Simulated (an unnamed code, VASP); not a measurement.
# Mn3PPt in two plane-wave programs, part 2 of 2

One calculation is typed for both programs; each brings its own data sets. How far apart do they land? The two relaxations start from unlike cells of this crystal (the structure described is the unnamed code's start), so only their ends are compared.

VASP 6.6.1 and the unnamed code.

So far: The starting structure; the unnamed code: relaxation of cell and atoms, PBE.

The structure was built from a prototype and need not be the compound's stable phase.

## 3. VASP: relaxation of cell and atoms, PBE

Level of this step: PBE, spin-polarised from a ferromagnetic start; plane waves and PAW (Pt, Mn_pv, P) (VASP).

Its own start cell and the same functional, mesh and smearing now go to VASP, with its own data sets.

Lines of VASP's logs that name or quote its potential files are left out.

Input file INCAR:

```
SYSTEM = Mn3PPt
PREC = Accurate
ENCUT = 500
EDIFF = 1E-07
NELM = 200
ISMEAR = -1
SIGMA = 0.05
LREAL = .FALSE.
ALGO = Normal
GGA = PE
NBANDS = 41
ISPIN = 2
MAGMOM = 0.34 2.89 2.89 2.89 -0.1
LASPH = .TRUE.
LMAXMIX = 4
LORBIT = 11
LWAVE = .FALSE.
LCHARG = .FALSE.
ISIF = 3
IBRION = 2
NSW = 80
EDIFFG = -0.005
GGA_COMPAT = .FALSE.
NELMIN = 4
KPAR = 2
```

Input file POSCAR:

```
Mn3PPt
1.0
    4.2817911224      0.0000000000      0.0000000000
    0.0000000000      4.2817911224      0.0000000000
    0.0000000000      0.0000000000      4.2817911224
Pt Mn P
1 3 1
Direct
    0.0000000000      0.0000000000      0.0000000000
    0.4999998800      0.4999998800      0.0000000000
    0.4999998800      0.0000000000      0.4999998800
    0.0000000000      0.4999998800      0.4999998800
    0.4999998800      0.4999998800      0.4999998800
```

Input file KPOINTS:

```
Automatic mesh
0
Gamma
6 6 6
0 0 0
```

The projector-augmented-wave data sets are Pt, Mn_pv and P (PBE family, release 64).

The run is started by

```
mpirun -np 2 vasp_std
```

Numbers of over 12 decimals in the logs are rounded to 6 here.

Log:

```text
[banner, memory and clock lines left out]
running    2 mpi-ranks, on    1 nodes
 distrk:  each k-point on    1 cores,    2 groups
 distr:  one band on    1 cores,    1 groups

 POSCAR found type information on POSCAR PtMnP
 POSCAR found :  3 types and       5 ions
 LDA part: xc-table for (Slater+PW92), standard interpolation
 POSCAR, INCAR and KPOINTS ok, starting setup
 FFT: planning ... GRIDC
 FFT: planning ... GRID_SOFT
 FFT: planning ... GRID
 WAVECAR not read
 entering main loop
       N       E                     dE             d eps       ncg     rms          rms(c)
DAV:   1     0.603007748223E+03    0.60301E+03   -0.28531E+04  3376   0.150E+03
DAV:   2    -0.157757054975E+01   -0.60459E+03   -0.57134E+03  3320   0.443E+02
DAV:   3    -0.416293043490E+02   -0.40052E+02   -0.37882E+02  3744   0.125E+02
DAV:   4    -0.425641239901E+02   -0.93482E+00   -0.93091E+00  3562   0.188E+01
DAV:   5    -0.425798152564E+02   -0.15691E-01   -0.15689E-01  3790   0.266E+00    0.247E+01
DAV:   6    -0.446483002719E+02   -0.20685E+01   -0.50832E+01  3428   0.645E+01    0.393E+01
DAV:   7    -0.385293890395E+02    0.61189E+01   -0.69792E+01  3909   0.436E+01    0.125E+01
DAV:   8    -0.378174904259E+02    0.71190E+00   -0.15976E+00  3660   0.868E+00    0.724E+00
DAV:   9    -0.375003814422E+02    0.31711E+00   -0.67633E-01  3582   0.573E+00    0.366E+00
DAV:  10    -0.375084611227E+02   -0.80797E-02   -0.15135E-01  3634   0.253E+00    0.183E+00
DAV:  11    -0.375081172761E+02    0.34385E-03   -0.24321E-02  3504   0.928E-01    0.758E-01
DAV:  12    -0.375098161436E+02   -0.16989E-02   -0.38538E-03  3480   0.427E-01    0.329E-01
DAV:  13    -0.375099180201E+02   -0.10188E-03   -0.34250E-04  3738   0.124E-01    0.975E-02
DAV:  14    -0.375098895348E+02    0.28485E-04   -0.10373E-04  3536   0.657E-02    0.471E-02
DAV:  15    -0.375098795468E+02    0.99880E-05   -0.34120E-05  3882   0.397E-02    0.151E-02
DAV:  16    -0.375098786851E+02    0.86173E-06   -0.69713E-06  3577   0.158E-02    0.556E-03
DAV:  17    -0.375098778423E+02    0.84275E-06   -0.70677E-07  3166   0.511E-03    0.282E-03
DAV:  18    -0.375098778217E+02    0.20644E-07   -0.11224E-07  2208   0.255E-03
   1 F= -.37509878E+02 E0= -.37495469E+02  d E =-.375099E+02  mag=     9.7758
 curvature:   0.00 expect dE= 0.000E+00 dE for cont linesearch  0.000E+00
 trial: gam= 0.00000 g(F)=  0.000E+00 g(S)=  0.611E-04 ort = 0.000E+00 (trialstep = 0.100E+01)
 search vector abs. value=  0.611E-04
 bond charge predicted
       N       E                     dE             d eps       ncg     rms          rms(c)
DAV:   1    -0.375119220255E+02   -0.20442E-02   -0.24096E-02  3343   0.150E+00    0.431E-01
DAV:   2    -0.375111138912E+02    0.80813E-03   -0.13341E-02  3455   0.125E+00    0.496E-01
DAV:   3    -0.375100132272E+02    0.11007E-02   -0.38311E-03  3678   0.691E-01    0.114E-01
DAV:   4    -0.375099052773E+02    0.10795E-03   -0.27594E-04  3704   0.137E-01    0.425E-02
DAV:   5    -0.375098973285E+02    0.79488E-05   -0.39433E-05  3398   0.407E-02    0.274E-02
DAV:   6    -0.375098919733E+02    0.53553E-05   -0.67027E-06  3520   0.248E-02    0.977E-03
DAV:   7    -0.375098914823E+02    0.49099E-06   -0.96055E-07  3082   0.647E-03    0.395E-03
DAV:   8    -0.375098915441E+02   -0.61774E-07   -0.19453E-07  2617   0.310E-03
   2 F= -.37509892E+02 E0= -.37495501E+02  d E =-.137224E-04  mag=     9.7863
 trial-energy change:   -0.000014  1 .order   -0.000019   -0.000061    0.000023
 step:   0.6391(harm=  0.7234)  dis= 0.00000  next Energy=   -37.509896 (dE=-0.182E-04)
 reached required accuracy - stopping structural energy minimisation
```

From OUTCAR (step 3):

```text
ion  position               nearest neighbor table
   1  0.000  0.000  0.000-   2 3.03   3 3.03   4 3.03   3 3.03   4 3.03   2 3.03   4 3.03   2 3.03
                             3 3.03   4 3.03   3 3.03   2 3.03
   2  0.500  0.500  0.000-   5 2.14   5 2.14   4 3.03   1 3.03   3 3.03   4 3.03   1 3.03   3 3.03
                             3 3.03   4 3.03   1 3.03   4 3.03   3 3.03   1 3.03
   3  0.500  0.000  0.500-   5 2.14   5 2.14   4 3.03   1 3.03   2 3.03   4 3.03   1 3.03   2 3.03
                             2 3.03   4 3.03   1 3.03   1 3.03   4 3.03   2 3.03
   4  0.000  0.500  0.500-   5 2.14   5 2.14   3 3.03   1 3.03   2 3.03   3 3.03   1 3.03   2 3.03
                             2 3.03   3 3.03   1 3.03   1 3.03   3 3.03   2 3.03
   5  0.500  0.500  0.500-   2 2.14   3 2.14   4 2.14   4 2.14   3 2.14   2 2.14

  LATTYP: Found a simple cubic cell.
 ALAT       =     4.2817911224

 Subroutine GETGRP returns: Found 48 space group operations
 (whereof 48 operations were pure point group operations)

The static configuration has the point symmetry O_h .

 Found     20 irreducible k-points:

   k-points           NKPTS =     20   k-points in BZ     NKDIM =     20   number of bands    NBANDS=     41

   dimension x,y,z NGX =    32 NGY =   32 NGZ =   32
   dimension x,y,z NGXF=    64 NGYF=   64 NGZF=   64

   ENCUT  =  500.0 eV  36.75 Ry    6.06 a.u.   7.81  7.81  7.81*2*pi/ulx,y,z

   NELECT =      54.0000    total number of electrons

 k-points in reciprocal lattice and weights: Automatic mesh
   0.00000000  0.00000000  0.00000000       0.005
   0.16666667  0.00000000  0.00000000       0.028
   0.33333333  0.00000000  0.00000000       0.028
   0.50000000  0.00000000  0.00000000       0.014
   0.16666667  0.16666667  0.00000000       0.056
   0.33333333  0.16666667  0.00000000       0.111
   0.50000000  0.16666667  0.00000000       0.056
   0.33333333  0.33333333  0.00000000       0.056
   0.50000000  0.33333333  0.00000000       0.056
[...]
0.50000000  0.50000000  0.33333333       0.028
   0.50000000  0.50000000  0.50000000       0.005

 average (electrostatic) potential at core
       1 -65.8233       2 -67.2236       3 -67.2236       4 -67.2236       5 -81.2909

 E-fermi :   7.2313

 spin component 1
 k-point     1 :       0.0000    0.0000    0.0000
  band No.  band energies     occupation
    ...
     29       6.3709      1.00000
     30       6.3709      1.00000
     31       6.9339      0.99740
     32       6.9339      0.99740
     33       6.9339      0.99740
     34       9.8326      0.00000
     35      12.3118      0.00000
     36      12.3118      0.00000
     37      12.6869      0.00000
     38      12.6869      0.00000
    ...

 k-point     2 :       0.1667    0.0000    0.0000
  band No.  band energies     occupation
    ...
     29       6.4819      1.00000
     30       6.4819      1.00000
     31       6.8105      0.99978
     32       6.8105      0.99978
     33       6.9332      0.99743
     34      10.0082      0.00000
     35      11.2489      0.00000
     36      12.1731      0.00000
     37      12.7010      0.00000
     38      12.7010      0.00000
    ...

 k-point     3 :       0.3333    0.0000    0.0000
  band No.  band energies     occupation
    ...
     29       6.2842      1.00000
     30       6.3471      1.00000
     31       6.9319      0.99750
     32       7.1824      0.72679
     33       7.1824      0.72679
     34      10.2515      0.00000
     35      10.3927      0.00000
     36      11.8828      0.00000
     37      12.3763      0.00000
     38      12.3763      0.00000
    ...

 k-point     4 :       0.5000    0.0000    0.0000
  band No.  band energies     occupation
    ...
     27       5.7529      1.00000
     28       5.7986      1.00000
     29       6.2592      1.00000
     30       6.3472      1.00000
     31       6.9314      0.99752
     32       7.4704      0.00831
     33       7.4704      0.00831
     34      10.0608      0.00000
     35      10.4202      0.00000
     36      11.7345      0.00000
    ...

 k-point     5 :       0.1667    0.1667    0.0000
  band No.  band energies     occupation
    ...
     29       6.5627      1.00000
     30       6.7544      0.99993
     31       6.7664      0.99991
     32       6.8740      0.99921
     33       6.9953      0.99116
     34      10.0064      0.00000
     35      11.2826      0.00000
     36      11.7070      0.00000
     37      12.7106      0.00000
     38      12.8467      0.00000
    ...

 k-point     6 :       0.3333    0.1667    0.0000
  band No.  band energies     occupation
    ...
     28       6.1713      1.00000
     29       6.2467      1.00000
     30       6.5687      1.00000
     31       6.7255      0.99996
     32       7.1521      0.82984
     33       7.4729      0.00791
     34       9.7146      0.00000
     35      10.8428      0.00000
     36      12.0282      0.00000
     37      12.4697      0.00000
    ...

  Total       -0.0175703     -0.0175703     -0.0175703      0.0000000      0.0000000      0.0000000
  in kB       -0.3581268     -0.3581268     -0.3581268      0.0000000      0.0000000      0.0000000
  external PRESSURE =      -0.3581268 kB  Pullay stress =       0.0000000 kB

  energy-cutoff  :      500.00
  volume of cell :       78.61
      direct lattice vectors                 reciprocal lattice vectors
     4.283689226 -0.000000000  0.000000000     0.233443639  0.000000000  0.000000000
    -0.000000000  4.283689226  0.000000000     0.000000000  0.233443639  0.000000000
    -0.000000000 -0.000000000  4.283689226    -0.000000000 -0.000000000  0.233443639

 POSITION                                       TOTAL-FORCE (eV/Angst)
 -----------------------------------------------------------------------------------
      0.00000      0.00000      0.00000         0.000000      0.000000      0.000000
      2.14184      2.14184      0.00000         0.000000      0.000000      0.000000
      2.14184     -0.00000      2.14184         0.000000     -0.000000      0.000000
     -0.00000      2.14184      2.14184        -0.000000     -0.000000      0.000000
      2.14184      2.14184      2.14184        -0.000000     -0.000000      0.000000
 -----------------------------------------------------------------------------------
    total drift:                                0.000843      0.000843      0.000843

  FREE ENERGIE OF THE ION-ELECTRON SYSTEM (eV)
  ---------------------------------------------------
  free  energy   TOTEN  =       -37.5098915441 eV

  energy  without entropy=      -37.4811106789  energy(sigma->0) =      -37.49550111

 reached required accuracy - stopping structural energy minimisation

 total charge
# of ion       s       p       d       tot
------------------------------------------
    1        0.581   0.344   8.016   8.941
    2        0.287   6.277   5.097  11.660
    3        0.287   6.277   5.097  11.660
    4        0.287   6.277   5.097  11.660
    5        1.053   1.670   0.000   2.723
--------------------------------------------------
tot          2.494  20.845  23.306  46.645

 magnetization (x)
# of ion       s       p       d       tot
------------------------------------------
    1       -0.069  -0.045   0.419   0.306
    2        0.017   0.009   3.124   3.151
    3        0.017   0.009   3.124   3.151
    4        0.017   0.009   3.124   3.151
    5       -0.015  -0.131   0.000  -0.146
--------------------------------------------------
tot         -0.031  -0.149   9.792   9.612

[... 6 further parts left out ...]
```

The run keeps the 48 symmetry operations of its start, so it cannot find a distortion of lower symmetry.

## 4. Differences

Known differences besides the potentials themselves: VASP starts from the moments at which the unnamed code ended; the data sets hold 68 valence electrons in the unnamed code (on its default PAW (the set named soft_2) files) and 54 in VASP; the cutoff is 420 eV in the unnamed code and 500 eV in VASP; the unnamed code adds a Pulay correction to the stress that steers its cell, VASP none; site moments are counted in spheres of each program's own size. Total energies have different zeros and are not compared.

Compared:

| quantity | unnamed code | VASP | difference |
| --- | --- | --- | --- |
| volume (Å³) | 78.49 | 78.61 | -0.15 % |
| edge a after relaxation, in the typed setting (Å) | 4.282 | 4.284 | -0.05 % |
| total moment (μB) | 9.75 | 9.79 | -0.03 |
| moment on Mn2 (μB) | 2.89 | 3.15 | -0.26 |
| moment on Mn3 (μB) | 2.89 | 3.15 | -0.26 |
| moment on Mn4 (μB) | 2.89 | 3.15 | -0.26 |
| moment on Pt1 (μB) | 0.34 | 0.31 | +0.03 |
| moment on P5 (μB) | -0.10 | -0.15 | +0.04 |

## 5. What came out

| Property | Result |
| --- | --- |
| difference in volume (relaxation of cell and atoms, PBE) | -0.15 % |

What this shows: The difference in volume is -0.15 % (relaxation of cell and atoms, PBE), within the 1.2 % picked in this series as the mark of a large difference, as far as the stopping tolerances let one tell. The data sets hold unlike numbers of valence electrons (68 in the unnamed code and 54 in VASP), so part of the differences may come from the potentials. How closely two codes agree says nothing of how well the functional describes the real material.

[Lines on the potential files, build, host, timing and source positions are cut from VASP's logs without a mark.]

[Logs are printed without paths, hosts, clocks, repeated set-up lines and the standing remarks that a program may print on its own settings, such as how far it seeks lower states.]

[Hosts, paths, dates, database ids (printed as entryN), source tags and the programs' standing remarks are cut or masked in the printed files.]

[VASP runs that did not converge can be left out without a line of their own.]
